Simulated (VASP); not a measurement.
# LiSi (Fd-3m) in VASP: a series of runs

One crystal, LiSi, is run at these levels: r2SCAN; tasks: equation of state, phonons.

All numbers are computed with VASP 6.6.1; they aren't measurements. Logs are shortened: lines on timing, memory, paths and dates and some standing lists are left out, and cuts for length are marked.

### 1 The structure

Symmetry: Fd-3m, No. 227, cubic system. The conventional cell has a = 6.221 Å, b = 6.221 Å, c = 6.221 Å, α = 90.00°, β = 90.00°, γ = 90.00°. Around Si (site symmetry -43m) lie 4 Si at 2.69 Å and 4 Li at 2.69 Å. Around Li (site symmetry -43m) lie 4 Si at 2.69 Å and 4 Li at 2.69 Å.

The cell comes from a database or a generator and needn't be the stable form of this composition.

### 2 Equation of state, r2SCAN, 14.15 Å³/atom (volume scaled by 0.94)

The input, INCAR:

```
SYSTEM = LiSi
  PREC = Accurate
  ENCUT = 520
  EDIFF = 1E-6
  ISMEAR = -1
  SIGMA = 0.05
  LREAL = .FALSE.
  LASPH = .TRUE.
  NELM = 100
  ALGO = Normal
  ISIF = 2
  LWAVE = .FALSE.
  LCHARG = .FALSE.
  METAGGA = R2SCAN
  LMIXTAU = .TRUE.
```

The input, KPOINTS:

```
Automatic mesh
0
G
  7 7 7
  0 0 0
```

The input, POSCAR:

```
LiSi
1.0
    0.0000000000      3.0471054477      3.0471054477
    3.0471054477      0.0000000000      3.0471054477
    3.0471054477      3.0471054477      0.0000000000
Si Li
2 2
Direct
    0.5000000000      0.5000000000      0.5000000000
    0.7500000000      0.7500000000      0.7500000000
    0.2500000000      0.2500000000      0.2500000000
    0.0000000000      0.0000000000      0.0000000000
```

Potentials or basis: VASP PAW PBE potentials, release 64 (Si, Li_sv).

Started as:

```bash
$ cat potpaw_PBE.64/Si/POTCAR potpaw_PBE.64/Li_sv/POTCAR > POTCAR
$ mpirun -np 1 vasp_std > vasp.out
```

OUTCAR:

```text
SYSTEM = LiSi
   PREC = Accurate
   ENCUT = 520
   EDIFF = 1E-6
   ISMEAR = -1
   LREAL = .FALSE.
   LASPH = .TRUE.
   NELM = 100
   ISIF = 2
   METAGGA = R2SCAN

 Found     20 irreducible k-points:

 Following reciprocal coordinates:
            Coordinates               Weight
  0.000000  0.000000  0.000000      1.000000
  0.142857  0.000000  0.000000      8.000000
  0.285714  0.000000  0.000000      8.000000
  0.428571  0.000000  0.000000      8.000000
  0.142857  0.142857  0.000000      6.000000
  0.285714  0.142857  0.000000     24.000000
   k-points           NKPTS =     20   k-points in BZ     NKDIM =     20   number of bands    NBANDS=     11
   number of dos      NEDOS =    301   number of ions     NIONS =      4
   total plane-waves  NPLWV =  32768
   dimension x,y,z NGX =    32 NGY =   32 NGZ =   32
   dimension x,y,z NGXF=    64 NGYF=   64 NGZF=   64
   ions per type =               2   2
   NGX,Y,Z   is equivalent  to a cutoff of  12.35, 12.35, 12.35 a.u.
   NGXF,Y,Z  is equivalent  to a cutoff of  24.69, 24.69, 24.69 a.u.
 SYSTEM =  LiSi
   PREC   = accura    normal or accurate (medium, high low for compatibility)
   ISTART =      0    job   : 0-new  1-cont  2-samecut
   ICHARG =      2    charge: 1-file 2-atom 10-const
   ISPIN  =      1    spin polarized calculation?
   LNONCOLLINEAR =      F non collinear calculations
   LSORBIT =      F    spin-orbit coupling
   LASPH  =      T    aspherical Exc in radial PAW
   ENCUT  =  520.0 eV  38.22 Ry    6.18 a.u.   8.01  8.01  8.01*2*pi/ulx,y,z
   NELM   =    100;   NELMIN=  2; NELMDL= -5     # of ELM steps
   EDIFF  = 0.1E-05   stopping-criterion for ELM
[... 8 lines left out ...]
   TEBEG  =    0.0;   TEEND  =   0.0 temperature during run
   PSTRESS=    0.0 pullay stress
   NELECT =      14.0000    total number of electrons
   NUPDOWN=      -1.0000    fix difference up-down
   EMIN   =  10.00;   EMAX   =-10.00  energy-range for DOS
   EFERMI =   0.00;   METHOD = LEGACY
   ISMEAR =    -1;   SIGMA  =   0.05  broadening in eV -4-tet -1-fermi 0-gaus
   EFERMI_NEDOS =   21; number of points for ismear=-14 and -15
   IALGO  =     38    algorithm
   IMIX   =      4    mixing-type and parameters
     AMIX     =   0.40;   BMIX     =  1.00
     AMIX_MAG =   1.60;   BMIX_MAG =  1.00
  volume/ion in A,a.u.               =      14.15        95.46
  Fermi-wavevector in a.u.,A,eV,Ry     =   1.027748  1.942162 14.371374  1.056266
  Thomas-Fermi vector in A             =   2.161709
   LORBIT       =      0    0 simple, 1 ext, 2 COOP (PROOUT), +10 PAW based schemes
   METAGGA = R2SCAN    functional components
   LHFCALC =     F    Hartree Fock is set to
   AEXX    =    0.0000 exact exchange contribution
   IVDW    =     0    specifies the selected vdW correction
   LEPSILON=     F    determine dielectric tensor
   LRPA    =     F    only Hartree local field effects (RPA)
 non-spin polarized calculation
  energy-cutoff  :      520.00
  volume of cell :       56.58
 maximum number of plane-waves:      1541
   NGX = 17   NGY = 17   NGZ = 17

 number of electron      13.9999983 magnetization

 Free energy of the ion-electron system (eV)
  ---------------------------------------------------
  ext. energy  EPLUGINS =         0.00000000
  ---------------------------------------------------
  free energy    TOTEN  =       -21.74325246 eV

  energy without entropy =      -21.71348789  energy(sigma->0) =      -21.72837018

 E-fermi :   6.4622     XC(G=0): -10.2466

 val. band max:        6.4279947498   @ k =   0.4286   0.0000   0.0000
 cond. band min:       6.4632153017   @ k =  -0.4286   0.4286   0.1429
 fundamental gap:      0.0352205519
 Fermi energy:         6.4621662733

 k-point     1 :       0.0000    0.0000    0.0000
  band No.  band energies     occupation
      1     -41.8772      2.00000
      2     -41.8182      2.00000
      3      -5.8217      2.00000
      4       4.7826      2.00000
      5       4.7826      2.00000
      6       4.7826      2.00000
      7       5.3793      2.00000
      8       6.0179      1.99972
      9       6.0179      1.99972
     10       6.0179      1.99972
     11      11.1913      0.00000

 k-point     2 :       0.1429    0.0000    0.0000
  band No.  band energies     occupation
      1     -41.8750      2.00000
      2     -41.8205      2.00000
      3      -5.6278      2.00000
      4       2.5639      2.00000
      5       4.3286      2.00000
      6       4.3287      2.00000
      7       5.5463      2.00000
      8       6.5950      0.13124
      9       6.5950      0.13110
     10       8.0329      0.00000
     11       9.8487      0.00000

 k-point     3 :       0.2857    0.0000    0.0000
  band No.  band energies     occupation
      1     -41.8693      2.00000
      2     -41.8260      2.00000
      3      -5.0792      2.00000
      4       0.3564      2.00000
      5       3.8297      2.00000
      6       3.8297      2.00000
      7       5.2341      2.00000
      8       6.7824      0.00330
      9       6.7825      0.00330
     10      10.1260      0.00000
     11      10.1262      0.00000

 k-point     4 :       0.4286    0.0000    0.0000
  band No.  band energies     occupation
      1     -41.8632      2.00000
      2     -41.8318      2.00000
      3      -4.3881      2.00000
      4      -1.1842      2.00000
      5       3.5887      2.00000
      6       3.5888      2.00000
      7       5.0221      2.00000
      8       6.4279      1.33024
      9       6.4280      1.32901
     10      12.0338      0.00000
     11      12.0678      0.00000

 k-point     5 :       0.1429    0.1429    0.0000
  band No.  band energies     occupation
      1     -41.8742      2.00000
      2     -41.8212      2.00000
      3      -5.5604      2.00000
      4       2.7390      2.00000
      5       3.5876      2.00000
      6       3.5876      2.00000
      7       5.8429      1.99999
      8       7.1981      0.00000
      9       7.5233      0.00000
     10       7.5233      0.00000
     11       8.8750      0.00000

 k-point     6 :       0.2857    0.1429    0.0000
  band No.  band energies     occupation
      1     -41.8695      2.00000
      2     -41.8258      2.00000
      3      -5.1177      2.00000
      4       0.9025      2.00000
      5       3.0596      2.00000
      6       3.0977      2.00000
      7       6.1222      1.99777
      8       6.8161      0.00169
      9       8.0853      0.00000
     10       8.1199      0.00000
     11      10.3922      0.00000

 [... further k-points ...]
[... 5 lines left out ...]
  --------------------------------------------------------------------------------------
  -------------------------------------------------------------------------------------
  Total        0.5323066      0.5323066      0.5323066      0.0000000      0.0000000     -0.0000000
  in kB       15.0723164     15.0723164     15.0723164      0.0000000      0.0000000     -0.0000000
  external PRESSURE =      15.0723164 kB  Pullay stress =       0.0000000 kB

 VOLUME and BASIS-vectors are now :
 -----------------------------------------------------------------------------
  energy-cutoff  :      520.00
  volume of cell :       56.58
      direct lattice vectors                 reciprocal lattice vectors
     0.000000000  3.047105448  3.047105448    -0.164090153  0.164090153  0.164090153
     3.047105448  0.000000000  3.047105448     0.164090153 -0.164090153  0.164090153
     3.047105448  3.047105448  0.000000000     0.164090153  0.164090153 -0.164090153

 POSITION                                       TOTAL-FORCE (eV/Angst)
 -----------------------------------------------------------------------------------
      3.04711      3.04711      3.04711         0.000000      0.000000      0.000000
      4.57066      4.57066      4.57066        -0.000000     -0.000000     -0.000000
      1.52355      1.52355      1.52355        -0.000000      0.000000     -0.000000
      0.00000      0.00000      0.00000        -0.000000      0.000000     -0.000000
 -----------------------------------------------------------------------------------
    total drift:                                0.000000     -0.000000      0.000000

  FREE ENERGIE OF THE ION-ELECTRON SYSTEM (eV)
  ---------------------------------------------------
  free  energy   TOTEN  =       -21.7432524644 eV

  energy  without entropy=      -21.7134878924  energy(sigma->0) =      -21.72837018
```

Run time: 40 s. Hardware: 1 thread of Intel Xeon 6975P-C (Granite Rapids), shared host; peak memory 0.18 GiB.

What came out:

```
Free energy            : -21.7433 eV
Band gap on the k mesh : none (metal or under the smearing width)
```

Caveat: the cutoff is under 1.25 times the usual one of these potentials, so pressure, stress and relaxed cells hold a basis-set (Pulay) error; the PAW data sets were made with another functional, which shifts forces and pressure a little.

### 3 Equation of state, r2SCAN, 14.45 Å³/atom (volume scaled by 0.96)

The input, INCAR:

```
SYSTEM = LiSi
PREC = Accurate
ENCUT = 520
EDIFF = 1E-7
ISMEAR = -1
SIGMA = 0.05
LREAL = .False.
LASPH = .True.
NELM = 60
ALGO = Normal
ISIF = 2
LWAVE = .False.
LCHARG = .False.
METAGGA = R2SCAN
LMIXTAU = .True.
```

The input, KPOINTS:

```
Automatic mesh
0
Gamma
  7 7 7
  0 0 0
```

The input, POSCAR:

```
LiSi
1.0
    0.0000000000      3.0685646438      3.0685646438
    3.0685646438      0.0000000000      3.0685646438
    3.0685646438      3.0685646438      0.0000000000
Si Li
2 2
Direct
    0.5000000000      0.5000000000      0.5000000000
    0.7500000000      0.7500000000      0.7500000000
    0.2500000000      0.2500000000      0.2500000000
    0.0000000000      0.0000000000      0.0000000000
```

Potentials or basis: VASP PAW PBE potentials, release 64 (Si, Li_sv).

Started as:

```bash
$ cat potpaw_PBE.64/Si/POTCAR potpaw_PBE.64/Li_sv/POTCAR > POTCAR
$ mpirun -np 1 vasp_std > vasp.out
```

Wall time 53 s (1 thread of Intel Xeon 6975P-C (Granite Rapids), shared host); peak memory 0.19 GiB.

The run converged. Its results:

* Free energy: -21.7527 eV
* Band gap on the k mesh: none (metal or under the smearing width)

Caveat: the cutoff is under 1.25 times the usual one of these potentials, so pressure, stress and relaxed cells hold a basis-set (Pulay) error; the PAW data sets were made with another functional, which shifts forces and pressure a little.

(Continued in part 2 of 2.)
